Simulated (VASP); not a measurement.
# SnF4 (I4/mmm) in VASP: further runs

Runs on SnF4. Level: PBEsol. Tasks: single point.

All numbers are computed with VASP 6.6.1; they aren't measurements. Logs are shortened: lines on timing, memory, paths and dates and some standing lists are left out, and cuts for length are marked.

## Step 1: The cell of the first run

It takes space group I4/mmm (No. 139, tetragonal). Conventional cell: a = 4.212 Å, b = 4.212 Å, c = 7.613 Å, α = 90.00°, β = 90.00°, γ = 90.00°. Within 2.4 Å of Sn (site symmetry 4/mmm) lie 6 F at 1.80 to 2.11 Å. Within 2.4 Å of F (site symmetry 4mm) lie 1 Sn at 1.80 Å. Within 3.0 Å of F (site symmetry mmm) lie 2 Sn at 2.11 Å and 12 F at 2.77 to 2.98 Å.

## Step 2: Single point, PBEsol (strain +0.040 along x and y, -0.040 along z)

Input file INCAR:

```
ALGO = Normal ; EDIFF = 1E-6
ENCUT = 520 ; GGA = PS
ISIF = 2 ; ISMEAR = 0
LASPH = T ; LCHARG = F
LREAL = F ; LWAVE = F
NBANDS = 29 ; NELM = 100
PREC = Accurate ; SIGMA = 0.05
```

Input file KPOINTS:

```
k-points
0
Gamma
  8 8 8
```

Input file POSCAR:

```
SnF4
1.0
   -2.1060000000      2.1060000000      3.8064000000
    2.1060000000     -2.1060000000      3.8064000000
    2.1060000000      2.1060000000     -3.8064000000
Sn F
1 4
Direct
    0.0000000000      0.0000000000      0.0000000000
    0.2370000000      0.2370000000      0.0000000000
    0.7630000000      0.7630000000      0.0000000000
    0.5000000000      0.0000000000      0.5000000000
    0.0000000000      0.5000000000      0.5000000000
```

Potentials or basis: VASP PAW PBE potentials, release 64 (Sn_d, F).

Started as:

```console
> cat potpaw_PBE.64/Sn_d/POTCAR potpaw_PBE.64/F/POTCAR > POTCAR
> mpirun -np 1 vasp_std > vasp.out
```

OUTCAR:

```text
EDIFF = 1E-6
   ENCUT = 520
   GGA = PS
   ISIF = 2
   ISMEAR = 0
   LASPH = T
   LREAL = F
   NELM = 100
   PREC = Accurate

 ion  position               nearest neighbor table
   1  0.000  0.000  0.000-   2 1.80   3 1.80   4 2.11   5 2.11   5 2.11   4 2.11
   2  0.237  0.237  0.000-   1 1.80
   3  0.763  0.763  0.000-   1 1.80
   4  0.500  0.000  0.500-   1 2.11   1 2.11
   5  0.000  0.500  0.500-   1 2.11   1 2.11

  LATTYP: Found a body centered tetragonal cell.
 ALAT       =     4.2120000000
 C/A-ratio  =     1.8074074074

  Lattice vectors:

 A1 = (  -2.1060000000,   2.1060000000,   3.8064000000)
 A2 = (   2.1060000000,  -2.1060000000,   3.8064000000)
 A3 = (   2.1060000000,   2.1060000000,  -3.8064000000)

Analysis of symmetry for initial positions (statically):
=====================================================================
 Subroutine PRICEL returns:
 Original cell was already a primitive cell.

 Routine SETGRP: Setting up the symmetry group for a
 body centered tetragonal supercell.

 Subroutine GETGRP returns: Found 16 space group operations
 (whereof 16 operations were pure point group operations)
 out of a pool of 16 trial point group operations.

The static configuration has the point symmetry D_4h.

Analysis of symmetry for dynamics (positions and initial velocities):
=====================================================================
 Subroutine PRICEL returns:
 Original cell was already a primitive cell.

 Routine SETGRP: Setting up the symmetry group for a
 body centered tetragonal supercell.

 Subroutine GETGRP returns: Found 16 space group operations
 (whereof 16 operations were pure point group operations)
 out of a pool of 16 trial point group operations.

The dynamic configuration has the point symmetry D_4h.

 Subroutine INISYM returns: Found 16 space group operations
 (whereof 16 operations are pure point group operations),
 and found     1 'primitive' translations

----------------------------------------------------------------------------------------

                                     Primitive cell

  volume of cell :      67.5291

  direct lattice vectors                    reciprocal lattice vectors
    -2.106000000  2.106000000  3.806400000     0.000000000  0.237416904  0.131357713
     2.106000000 -2.106000000  3.806400000     0.237416904  0.000000000  0.131357713
     2.106000000  2.106000000 -3.806400000     0.237416904  0.237416904  0.000000000

  length of vectors
     4.833130762  4.833130762  4.833130762     0.271333071  0.271333071  0.335758206

  position of ions in fractional coordinates (direct lattice)
     0.000000000  0.000000000  0.000000000
     0.237000000  0.237000000  0.000000000
     0.763000000  0.763000000  0.000000000
     0.500000000  0.000000000  0.500000000
     0.000000000  0.500000000  0.500000000

  ion indices of the primitive-cell ions
   primitive index   ion index
                 1           1
                 2           2
                 3           3
                 4           4
                 5           5

----------------------------------------------------------------------------------------

 KPOINTS: k-points

Automatic generation of k-mesh.
 Grid dimensions read from file:
 generate k-points for:    8    8    8

 Generating k-lattice:

  Cartesian coordinates                     Fractional coordinates (reciprocal lattice)
     0.000000000  0.029677113  0.016419714     0.125000000  0.000000000 -0.000000000
     0.029677113  0.000000000  0.016419714     0.000000000  0.125000000 -0.000000000
     0.029677113  0.029677113  0.000000000     0.000000000  0.000000000  0.125000000

  Length of vectors
     0.033916634  0.033916634  0.041969776

  Shift w.r.t. Gamma in fractional coordinates (k-lattice)
     0.000000000  0.000000000  0.000000000

 Subroutine IBZKPT returns following result:
 ===========================================

 Found     59 irreducible k-points:

 Following reciprocal coordinates:
            Coordinates               Weight
  0.000000  0.000000  0.000000      1.000000
  0.125000  0.000000  0.000000      8.000000
  0.250000  0.000000  0.000000      8.000000
  0.375000 -0.000000  0.000000      8.000000
  0.500000  0.000000  0.000000      4.000000
  0.125000  0.125000  0.000000      8.000000
[... 16 lines left out ...]
  0.250000  0.125000  0.125000     16.000000
  0.375000  0.125000  0.125000      8.000000
 [... further k-points ...]
   k-points           NKPTS =     59   k-points in BZ     NKDIM =     59   number of bands    NBANDS=     29
   number of dos      NEDOS =    301   number of ions     NIONS =      5
   total plane-waves  NPLWV =  46656
   dimension x,y,z NGX =    36 NGY =   36 NGZ =   36
   dimension x,y,z NGXF=    72 NGYF=   72 NGZF=   72
   ions per type =               1   4
   NGX,Y,Z   is equivalent  to a cutoff of  12.38, 12.38, 12.38 a.u.
   NGXF,Y,Z  is equivalent  to a cutoff of  24.77, 24.77, 24.77 a.u.
 SYSTEM =  unknown system
   PREC   = accura    normal or accurate (medium, high low for compatibility)
   ISTART =      0    job   : 0-new  1-cont  2-samecut
   ICHARG =      2    charge: 1-file 2-atom 10-const
   ISPIN  =      1    spin polarized calculation?
   LNONCOLLINEAR =      F non collinear calculations
   LSORBIT =      F    spin-orbit coupling
   LASPH  =      T    aspherical Exc in radial PAW
   ENCUT  =  520.0 eV  38.22 Ry    6.18 a.u.   8.99  8.99  8.99*2*pi/ulx,y,z
   NELM   =    100;   NELMIN=  2; NELMDL= -5     # of ELM steps
   EDIFF  = 0.1E-05   stopping-criterion for ELM
   LREAL  =      F    real-space projection
   EDIFFG = 0.1E-04   stopping-criterion for IOM
   NSW    =      0    number of steps for IOM
   IBRION =     -1    ionic relax: 0-MD 1-quasi-New 2-CG
   NFREE  =      0    steps in history (QN), initial steepest desc. (CG)
   ISIF   =      2    stress and relaxation
   ISYM   =      2    0-nonsym 1-usesym 2-fastsym
   POTIM  = 0.5000    time-step for ionic-motion
   TEBEG  =    0.0;   TEEND  =   0.0 temperature during run
   PSTRESS=    0.0 pullay stress
   NELECT =      42.0000    total number of electrons
   NUPDOWN=      -1.0000    fix difference up-down
   EMIN   =  10.00;   EMAX   =-10.00  energy-range for DOS
   EFERMI =   0.00;   METHOD = LEGACY
   ISMEAR =     0;   SIGMA  =   0.05  broadening in eV -4-tet -1-fermi 0-gaus
   EFERMI_NEDOS =   21; number of points for ismear=-14 and -15
   IALGO  =     38    algorithm
   IMIX   =      4    mixing-type and parameters
     AMIX     =   0.40;   BMIX     =  1.00
     AMIX_MAG =   1.60;   BMIX_MAG =  1.00
  volume/ion in A,a.u.               =      13.51        91.14
  Fermi-wavevector in a.u.,A,eV,Ry     =   1.397422  2.640744 26.569293  1.952788
  Thomas-Fermi vector in A             =   2.520680
   LORBIT       =      0    0 simple, 1 ext, 2 COOP (PROOUT), +10 PAW based schemes
   GGA     = PS    functional components
   LHFCALC =     F    Hartree Fock is set to
   AEXX    =    0.0000 exact exchange contribution
   IVDW    =     0    specifies the selected vdW correction
   LEPSILON=     F    determine dielectric tensor
   LRPA    =     F    only Hartree local field effects (RPA)
 non-spin polarized calculation
 Gauss-broadening in eV      SIGMA  =   0.05
  energy-cutoff  :      520.00
  volume of cell :       67.53
 maximum number of plane-waves:      1846
   NGX = 17   NGY = 17   NGZ = 17

 number of electron      42.0000009 magnetization

 Free energy of the ion-electron system (eV)
  ---------------------------------------------------
  ext. energy  EPLUGINS =         0.00000000
  ---------------------------------------------------
  free energy    TOTEN  =       -23.55125356 eV

  energy without entropy =      -23.55125356  energy(sigma->0) =      -23.55125356

 E-fermi :  -0.7456     XC(G=0):  -9.7473

 val. band max:       -0.9493986512   @ k =   0.5000   0.5000   0.0000
 cond. band min:       3.0760414586   @ k =   0.0000   0.0000   0.0000
 fundamental gap:      4.0254401098
 Fermi energy:        -0.7455659083

 k-point     1 :       0.0000    0.0000    0.0000
  band No.  band energies     occupation
      1     -22.7924      2.00000
      2     -21.8044      2.00000
      3     -21.6163      2.00000
      4     -20.9594      2.00000
      5     -19.4051      2.00000
      6     -19.2942      2.00000
[... 21 lines left out ...]
     28      15.0141      0.00000
     29      15.5308      0.00000

 k-point     2 :       0.1250    0.0000    0.0000
  band No.  band energies     occupation
      1     -22.7834      2.00000
      2     -21.7731      2.00000
      3     -21.5736      2.00000
      4     -20.9711      2.00000
      5     -19.4066      2.00000
      6     -19.2954      2.00000
[... 21 lines left out ...]
     28      15.0852      0.00000
     29      15.3227      0.00000

 k-point     3 :       0.2500    0.0000    0.0000
  band No.  band energies     occupation
      1     -22.7617      2.00000
      2     -21.7321      2.00000
      3     -21.4165      2.00000
      4     -20.9988      2.00000
      5     -19.4103      2.00000
      6     -19.2985      2.00000
[... 21 lines left out ...]
     28      15.2478      0.00000
     29      15.4899      0.00000

 k-point     4 :       0.3750   -0.0000    0.0000
  band No.  band energies     occupation
      1     -22.7400      2.00000
      2     -21.7094      2.00000
      3     -21.2165      2.00000
      4     -21.0043      2.00000
      5     -19.4140      2.00000
      6     -19.3017      2.00000
[... 21 lines left out ...]
     28      15.3954      0.00000
     29      15.8739      0.00000

 k-point     5 :       0.5000    0.0000    0.0000
  band No.  band energies     occupation
      1     -22.7311      2.00000
      2     -21.7008      2.00000
      3     -21.1542      2.00000
      4     -20.9621      2.00000
      5     -19.4155      2.00000
      6     -19.3033      2.00000
[... 21 lines left out ...]
     28      15.4509      0.00000
     29      16.1498      0.00000
[... 510 lines left out ...]
     28      15.2061      0.00000
     29      16.1361      0.00000

 k-point    22 :       0.1250    0.1250    0.1250
  band No.  band energies     occupation
      1     -22.7502      2.00000
      2     -21.5115      2.00000
      3     -21.3589      2.00000
      4     -21.0175      2.00000
      5     -19.4157      2.00000
      6     -19.2995      2.00000
[... 21 lines left out ...]
     28      14.8547      0.00000
     29      16.0556      0.00000

 k-point    23 :       0.2500    0.1250    0.1250
  band No.  band energies     occupation
      1     -22.7340      2.00000
      2     -21.4411      2.00000
      3     -21.1931      2.00000
      4     -21.0249      2.00000
      5     -19.4193      2.00000
      6     -19.3017      2.00000
[... 21 lines left out ...]
     28      14.9835      0.00000
     29      16.2977      0.00000

 k-point    24 :       0.3750    0.1250    0.1250
  band No.  band energies     occupation
      1     -22.7273      2.00000
      2     -21.4277      2.00000
      3     -21.1252      2.00000
      4     -20.9871      2.00000
      5     -19.4208      2.00000
      6     -19.3035      2.00000
[... 21 lines left out ...]
     28      15.2501      0.00000
     29      16.2057      0.00000

 [... further k-points ...]

------------------------ aborting loop because EDIFF is reached ----------------------------------------

  FORCE on cell =-STRESS in cart. coord.  units (eV):
  Direction    XX          YY          ZZ          XY          YZ          ZX
  --------------------------------------------------------------------------------------
  -------------------------------------------------------------------------------------
  Total       -2.1945546     -2.1945546     10.1760748      0.0000000     -0.0000000      0.0000000
  in kB      -52.0673915    -52.0673915    241.4347190      0.0000000     -0.0000000      0.0000000
  external PRESSURE =      45.7666454 kB  Pullay stress =       0.0000000 kB

 VOLUME and BASIS-vectors are now :
 -----------------------------------------------------------------------------
  energy-cutoff  :      520.00
  volume of cell :       67.53
      direct lattice vectors                 reciprocal lattice vectors
    -2.106000000  2.106000000  3.806400000     0.000000000  0.237416904  0.131357713
     2.106000000 -2.106000000  3.806400000     0.237416904  0.000000000  0.131357713
     2.106000000  2.106000000 -3.806400000     0.237416904  0.237416904  0.000000000

 POSITION                                       TOTAL-FORCE (eV/Angst)
 -----------------------------------------------------------------------------------
      0.00000      0.00000      0.00000         0.000000      0.000000      0.000000
      0.00000      0.00000      1.80423        -0.000000     -0.000000      2.633396
      0.00000      0.00000      5.80857        -0.000000     -0.000000     -2.633396
      0.00000      2.10600      0.00000         0.000000      0.000000     -0.000000
      2.10600      0.00000      0.00000         0.000000      0.000000     -0.000000
 -----------------------------------------------------------------------------------
    total drift:                                0.000000      0.000000     -0.000000

  FREE ENERGIE OF THE ION-ELECTRON SYSTEM (eV)
  ---------------------------------------------------
  free  energy   TOTEN  =       -23.5512535588 eV

  energy  without entropy=      -23.5512535588  energy(sigma->0) =      -23.55125356
```

Run time: 51 s. Hardware: 1 thread of Intel Xeon 6975P-C (Granite Rapids), shared host; peak memory 0.24 GiB.

What came out:

| Property | Result |
| --- | --- |
| Free energy | -23.5513 eV |
| Pressure | 4.6 GPa |
| Largest force | 2.633 eV/Å |
| Band gap on the k mesh | 4.03 eV (least direct gap 4.31 eV) |

Forces on the atoms (eV/Å):
```
Sn   0.000  0.000  0.000
F    0.000  0.000  2.633
F    0.000  0.000 -2.633
F    0.000  0.000  0.000
F    0.000  0.000  0.000
```

Stress tensor (GPa, compression positive):
```
-5.21  0.00  0.00
 0.00 -5.21  0.00
 0.00  0.00 24.14
```

Caveat: the cell differs from its parent crystal (strain +0.040 along x and y, -0.040 along z); the cell stands under pressure; the PAW data sets were made with another functional, which shifts forces and pressure a little; spin-orbit coupling is left out, which moves the levels of the heavy elements.

[end of part 1 of 2]
